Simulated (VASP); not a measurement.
A run of VASP 6.6.1:

File INCAR:

```
SYSTEM = TaSeS
ALGO = Normal
EDIFF = 1E-6
ENCUT = 520
GGA = PE
ISIF = 2
ISMEAR = 0
IVDW = 12
LASPH = .TRUE.
LCHARG = .FALSE.
LREAL = .FALSE.
LWAVE = .FALSE.
NBANDS = 18
NELM = 100
PREC = Accurate
SIGMA = 0.1
```

File KPOINTS:

```
k-points
0
G
  6 6 4
  0 0 0
```

File POSCAR:

```
TaSeS
1.0
    3.4333277683      0.0000000000      0.0000000000
   -1.7166638842      2.9733490669      0.0000000000
    0.0000000000      0.0000000000      6.3999500000
Ta Se S
1 1 1
Direct
    0.0000000000      0.0000000000      0.0105970000
    0.6666666700      0.3333333300      0.7439080000
    0.3333333300      0.6666666700      0.2454950000
```

Potentials or basis: VASP PAW PBE potentials, release 64 (Ta_pv, Se, S).

The run is started by

```bash
$ cat potpaw_PBE.64/Ta_pv/POTCAR potpaw_PBE.64/Se/POTCAR potpaw_PBE.64/S/POTCAR > POTCAR
$ mpirun -np 1 vasp_std > vasp.out
```

Hardware: 1 thread of Intel(R) Xeon(R) 6975P-C (Granite Rapids) (shared host).

Task: How long does it take, and how much memory?

Result: Run time: 14 s on 1 thread of Intel(R) Xeon(R) 6975P-C (Granite Rapids), on a shared host, peak memory 0.21 GiB. Counts: scf iterations 14, k points 24.
